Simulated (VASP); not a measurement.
# SnPt3 (Pm-3m) in VASP: relaxation of cell and atoms with PBEsol

Aim: the relaxation of cell and atoms of SnPt3 with PBEsol.

Program: VASP 6.6.1. These are calculated values, not measurements. Logs are shortened: lines on timing, memory, paths and dates and some standing lists are left out, and cuts for length are marked.

## (1) The cell of the first run

It takes space group Pm-3m (No. 221, cubic). Conventional cell: a = 4.000 Å, b = 4.000 Å, c = 4.000 Å, α = 90.00°, β = 90.00°, γ = 90.00°. Within 3.7 Å of Sn (site symmetry m-3m) lie 12 Pt at 2.83 Å. Within 3.7 Å of Pt (site symmetry 4/mmm) lie 4 Sn at 2.83 Å and 8 Pt at 2.83 Å.

## (2) Relaxation of cell and atoms, PBEsol

Contents of INCAR:

```
SYSTEM = SnPt3
PREC = Accurate
ENCUT = 500
EDIFF = 1E-7
ISMEAR = -1
SIGMA = 0.05
LREAL = .False.
LASPH = .True.
NELM = 120
ALGO = Normal
ISIF = 3
LWAVE = .False.
LCHARG = .False.
GGA = PS
IBRION = 2
NSW = 70
EDIFFG = -0.005
GGA_COMPAT = .False.
NELMIN = 4
```

Contents of KPOINTS:

```
Automatic mesh
0
Gamma
  9 9 9
  0 0 0
```

Contents of POSCAR:

```
SnPt3
1.0
    4.0000000000      0.0000000000      0.0000000000
    0.0000000000      4.0000000000      0.0000000000
    0.0000000000      0.0000000000      4.0000000000
Sn Pt
1 3
Direct
    0.0000000000      0.0000000000      0.0000000000
    0.0000000000      0.5000000000      0.5000000000
    0.5000000000      0.0000000000      0.5000000000
    0.5000000000      0.5000000000      0.0000000000
```

Potentials or basis: VASP PAW PBE potentials, release 64 (Sn_d, Pt).

On the command line:

```bash
cat potpaw_PBE.64/Sn_d/POTCAR potpaw_PBE.64/Pt/POTCAR > POTCAR
mpirun -np 1 vasp_std > vasp.out
```

OUTCAR:

```text
SYSTEM = SnPt3
   PREC = Accurate
   ENCUT = 500
   EDIFF = 1E-7
   ISMEAR = -1
   LREAL = .False.
   LASPH = .True.
   NELM = 120
   ISIF = 3
   GGA = PS
   IBRION = 2
   NSW = 70
   EDIFFG = -0.005
   NELMIN = 4

 ion  position               nearest neighbor table
   1  0.000  0.000  0.000-   2 2.83   3 2.83   4 2.83   2 2.83   3 2.83   2 2.83   4 2.83   2 2.83
                             3 2.83   4 2.83   3 2.83   4 2.83
   2  0.000  0.500  0.500-   1 2.83   3 2.83   4 2.83   1 2.83   4 2.83   1 2.83   3 2.83   1 2.83
                             3 2.83   4 2.83   4 2.83   3 2.83
   3  0.500  0.000  0.500-   1 2.83   2 2.83   4 2.83   1 2.83   4 2.83   2 2.83   4 2.83   4 2.83
                             1 2.83   2 2.83   1 2.83   2 2.83
   4  0.500  0.500  0.000-   1 2.83   2 2.83   3 2.83   2 2.83   3 2.83   1 2.83   3 2.83   3 2.83
                             1 2.83   2 2.83   2 2.83   1 2.83

  LATTYP: Found a simple cubic cell.
 ALAT       =     4.0000000000

  Lattice vectors:

 A1 = (   4.0000000000,   0.0000000000,   0.0000000000)
 A2 = (   0.0000000000,   4.0000000000,   0.0000000000)
 A3 = (   0.0000000000,   0.0000000000,   4.0000000000)

Analysis of symmetry for initial positions (statically):
=====================================================================
 Subroutine PRICEL returns:
 Original cell was already a primitive cell.

 Routine SETGRP: Setting up the symmetry group for a
 simple cubic supercell.

 Subroutine GETGRP returns: Found 48 space group operations
 (whereof 48 operations were pure point group operations)
 out of a pool of 48 trial point group operations.

The static configuration has the point symmetry O_h .

Analysis of symmetry for dynamics (positions and initial velocities):
=====================================================================
 Subroutine PRICEL returns:
 Original cell was already a primitive cell.

 Routine SETGRP: Setting up the symmetry group for a
 simple cubic supercell.

 Subroutine GETGRP returns: Found 48 space group operations
 (whereof 48 operations were pure point group operations)
 out of a pool of 48 trial point group operations.

The dynamic configuration has the point symmetry O_h .

 Subroutine INISYM returns: Found 48 space group operations
 (whereof 48 operations are pure point group operations),
 and found     1 'primitive' translations

----------------------------------------------------------------------------------------

                                     Primitive cell

  volume of cell :      64.0000

  direct lattice vectors                    reciprocal lattice vectors
     4.000000000  0.000000000  0.000000000     0.250000000  0.000000000  0.000000000
     0.000000000  4.000000000  0.000000000     0.000000000  0.250000000  0.000000000
     0.000000000  0.000000000  4.000000000     0.000000000  0.000000000  0.250000000

  length of vectors
     4.000000000  4.000000000  4.000000000     0.250000000  0.250000000  0.250000000

  position of ions in fractional coordinates (direct lattice)
     0.000000000  0.000000000  0.000000000
     0.000000000  0.500000000  0.500000000
     0.500000000  0.000000000  0.500000000
     0.500000000  0.500000000  0.000000000

  ion indices of the primitive-cell ions
   primitive index   ion index
                 1           1
                 2           2
                 3           3
                 4           4

----------------------------------------------------------------------------------------

 KPOINTS: Automatic mesh

Automatic generation of k-mesh.
 Grid dimensions read from file:
 generate k-points for:    9    9    9

 Generating k-lattice:

  Cartesian coordinates                     Fractional coordinates (reciprocal lattice)
     0.027777778  0.000000000  0.000000000     0.111111111  0.000000000  0.000000000
     0.000000000  0.027777778  0.000000000     0.000000000  0.111111111  0.000000000
     0.000000000  0.000000000  0.027777778     0.000000000  0.000000000  0.111111111

  Length of vectors
     0.027777778  0.027777778  0.027777778

  Shift w.r.t. Gamma in fractional coordinates (k-lattice)
     0.000000000  0.000000000  0.000000000

 Subroutine IBZKPT returns following result:
 ===========================================

 Found     35 irreducible k-points:

 Following reciprocal coordinates:
            Coordinates               Weight
  0.000000  0.000000  0.000000      1.000000
  0.111111  0.000000  0.000000      6.000000
  0.222222  0.000000  0.000000      6.000000
  0.333333  0.000000  0.000000      6.000000
  0.444444  0.000000  0.000000      6.000000
  0.111111  0.111111  0.000000     12.000000
[... 16 lines left out ...]
  0.333333  0.333333  0.111111     24.000000
  0.444444  0.333333  0.111111     48.000000
 [... further k-points ...]
   k-points           NKPTS =     35   k-points in BZ     NKDIM =     35   number of bands    NBANDS=     26
   number of dos      NEDOS =    301   number of ions     NIONS =      4
   total plane-waves  NPLWV =  27000
   dimension x,y,z NGX =    30 NGY =   30 NGZ =   30
   dimension x,y,z NGXF=    60 NGYF=   60 NGZF=   60
   ions per type =               1   3
   NGX,Y,Z   is equivalent  to a cutoff of  12.47, 12.47, 12.47 a.u.
   NGXF,Y,Z  is equivalent  to a cutoff of  24.94, 24.94, 24.94 a.u.
 SYSTEM =  SnPt3
   PREC   = accura    normal or accurate (medium, high low for compatibility)
   ISTART =      0    job   : 0-new  1-cont  2-samecut
   ICHARG =      2    charge: 1-file 2-atom 10-const
   ISPIN  =      1    spin polarized calculation?
   LNONCOLLINEAR =      F non collinear calculations
   LSORBIT =      F    spin-orbit coupling
   LASPH  =      T    aspherical Exc in radial PAW
   ENCUT  =  500.0 eV  36.75 Ry    6.06 a.u.   7.29  7.29  7.29*2*pi/ulx,y,z
   NELM   =    120;   NELMIN=  4; NELMDL= -5     # of ELM steps
   EDIFF  = 0.1E-06   stopping-criterion for ELM
   LREAL  =      F    real-space projection
   EDIFFG = -.5E-02   stopping-criterion for IOM
   NSW    =     70    number of steps for IOM
   IBRION =      2    ionic relax: 0-MD 1-quasi-New 2-CG
   NFREE  =      1    steps in history (QN), initial steepest desc. (CG)
   ISIF   =      3    stress and relaxation
   ISYM   =      2    0-nonsym 1-usesym 2-fastsym
   POTIM  = 0.5000    time-step for ionic-motion
   TEBEG  =    0.0;   TEEND  =   0.0 temperature during run
   PSTRESS=    0.0 pullay stress
   NELECT =      44.0000    total number of electrons
   NUPDOWN=      -1.0000    fix difference up-down
   EMIN   =  10.00;   EMAX   =-10.00  energy-range for DOS
   EFERMI =   0.00;   METHOD = LEGACY
   ISMEAR =    -1;   SIGMA  =   0.05  broadening in eV -4-tet -1-fermi 0-gaus
   EFERMI_NEDOS =   21; number of points for ismear=-14 and -15
   IALGO  =     38    algorithm
   IMIX   =      4    mixing-type and parameters
     AMIX     =   0.40;   BMIX     =  1.00
     AMIX_MAG =   1.60;   BMIX_MAG =  1.00
  volume/ion in A,a.u.               =      16.00       107.97
  Fermi-wavevector in a.u.,A,eV,Ry     =   1.444882  2.730431 28.404667  2.087684
  Thomas-Fermi vector in A             =   2.563127
   LORBIT       =      0    0 simple, 1 ext, 2 COOP (PROOUT), +10 PAW based schemes
   GGA     = PS    functional components
   LHFCALC =     F    Hartree Fock is set to
   AEXX    =    0.0000 exact exchange contribution
   IVDW    =     0    specifies the selected vdW correction
   LEPSILON=     F    determine dielectric tensor
   LRPA    =     F    only Hartree local field effects (RPA)
 conjugate gradient relaxation of ions
 non-spin polarized calculation
  energy-cutoff  :      500.00
  volume of cell :       64.00
 maximum number of plane-waves:      1647
 NGX is ok and might be reduce to    30
   NGX = 15   NGY = 15   NGZ = 15

--------------------------------------- Ionic step        1  -------------------------------------------

 number of electron      44.0000025 magnetization

 Free energy of the ion-electron system (eV)
  ---------------------------------------------------
  ext. energy  EPLUGINS =         0.00000000
  ---------------------------------------------------
  free energy    TOTEN  =       -26.73266860 eV

  energy without entropy =      -26.72300286  energy(sigma->0) =      -26.72783573

------------------------ aborting loop because EDIFF is reached ----------------------------------------

  FORCE on cell =-STRESS in cart. coord.  units (eV):
  Direction    XX          YY          ZZ          XY          YZ          ZX
  --------------------------------------------------------------------------------------
  -------------------------------------------------------------------------------------
  Total        0.4171355      0.4171355      0.4171355      0.0000000      0.0000000      0.0000000
  in kB       10.4425799     10.4425799     10.4425799      0.0000000      0.0000000      0.0000000
  external PRESSURE =      10.4425799 kB  Pullay stress =       0.0000000 kB
[... 61 lines left out ...]
  energy  without entropy=      -26.7187417812  energy(sigma->0) =      -26.72359968

--------------------------------------- Ionic step        3  -------------------------------------------

 number of electron      44.0000025 magnetization

 Free energy of the ion-electron system (eV)
  ---------------------------------------------------
  ext. energy  EPLUGINS =         0.00000000
  ---------------------------------------------------
  free energy    TOTEN  =       -26.73359340 eV

  energy without entropy =      -26.72391322  energy(sigma->0) =      -26.72875331

 E-fermi :  11.7484     XC(G=0): -13.2256

 val. band max:       11.7460800308   @ k =   0.4444   0.4444   0.3333
 cond. band min:      11.8140606033   @ k =   0.4444   0.4444   0.3333
 fundamental gap:      0.0679805725
 Fermi energy:        11.7484444038

 k-point     1 :       0.0000    0.0000    0.0000
  band No.  band energies     occupation
      1     -10.1479      2.00000
      2     -10.1479      2.00000
      3     -10.1320      2.00000
      4     -10.1320      2.00000
      5     -10.1320      2.00000
      6      -0.3033      2.00000
[... 685 lines left out ...]
     25      14.9895      0.00000
     26      17.2474      0.00000

 [... further k-points ...]
[... 5 lines left out ...]
  --------------------------------------------------------------------------------------
  -------------------------------------------------------------------------------------
  Total        0.0018771      0.0018771      0.0018771      0.0000000      0.0000000     -0.0000000
  in kB        0.0467811      0.0467811      0.0467811      0.0000000      0.0000000     -0.0000000
  external PRESSURE =       0.0467811 kB  Pullay stress =       0.0000000 kB
[... 19 lines left out ...]
  FREE ENERGIE OF THE ION-ELECTRON SYSTEM (eV)
  ---------------------------------------------------
  free  energy   TOTEN  =       -26.7335934016 eV

  energy  without entropy=      -26.7239132244  energy(sigma->0) =      -26.72875331

 reached required accuracy - stopping structural energy minimisation
```

Wall time 1.8 min (1 thread of Intel Xeon (Emerald Rapids), shared host); peak memory 0.21 GiB.

What came out:

```yaml
Free_energy: -26.7336 eV
Relaxed_volume: 16.07 Å³/atom
Relaxed_cell: a = 4.006 Å, b = 4.006 Å, c = 4.006 Å, α = 90.00°, β = 90.00°, γ = 90.00°
Space_group_after_relaxing_to_0.1_Å: Pm-3m (No. 221)
Energy_gained_by_relaxing: 0.2 meV/atom
Ionic_steps: 3
Pressure_after_relaxing: 0.0 GPa
Band_gap_on_the_k_mesh: zero (bands 22 and 23 overlap by 0.41 eV)
```

The path:
```
step  energy change (eV)  largest force (eV/Å)  pressure (GPa)  volume (Å³)
   1              0.0000                0.0000            1.04        64.00
   2              0.0042                0.0000           -2.37        64.97
   3             -0.0009                0.0000            0.00        64.29
```

Final structure:
```xyz
4
Lattice="4.0060 0.0000 0.0000 0.0000 4.0060 0.0000 0.0000 0.0000 4.0060" Properties=species:S:1:pos:R:3 pbc="T T T"
Sn    0.0000    0.0000    0.0000
Pt    0.0000    2.0030    2.0030
Pt    2.0030    0.0000    2.0030
Pt    2.0030    2.0030    0.0000
```

Caveat: the PAW data sets were made with another functional, which shifts forces and pressure a little; spin-orbit coupling is left out, which moves the levels of the heavy elements. Zero-point motion and thermal expansion aren't in these numbers.

The gap in the log of VASP goes by the Fermi energy; the results here count the filled bands.